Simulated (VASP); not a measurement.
A run of VASP 6.6.1 is set up as follows.

Contents of INCAR:

```
  PREC = Accurate
  ENCUT = 520
  EDIFF = 1E-7
  ISMEAR = 0
  SIGMA = 0.013000000000000001
  LREAL = False
  LASPH = True
  NELM = 80
  ALGO = Normal
  ISIF = 2
  LWAVE = False
  LCHARG = True
  GGA = PE
  LELF = True
  LVHAR = True
  NBANDS = 8
```

Contents of KPOINTS:

```
regular mesh
0
Gamma
  11 11 11
```

POSCAR

```
Li
1.0
   -1.7546500000      1.7546500000      1.7546500000
    1.7546500000     -1.7546500000      1.7546500000
    1.7546500000      1.7546500000     -1.7546500000
Li
1
Direct
    0.0000000000      0.0000000000      0.0000000000
```

Potentials or basis: VASP PAW PBE potentials, release 64 (Li_sv).

Run with:

```sh
$ cat potpaw_PBE.64/Li_sv/POTCAR > POTCAR
$ mpirun -np 1 vasp_std > vasp.out
```

Problem. What does it give for the band gap on the k mesh?

Solution. None (metal or under the smearing width).

Timing: the PBE single point behind this took 4.2 s on one MPI rank of Intel Xeon Platinum 8488C (Sapphire Rapids). The host was shared with other jobs.
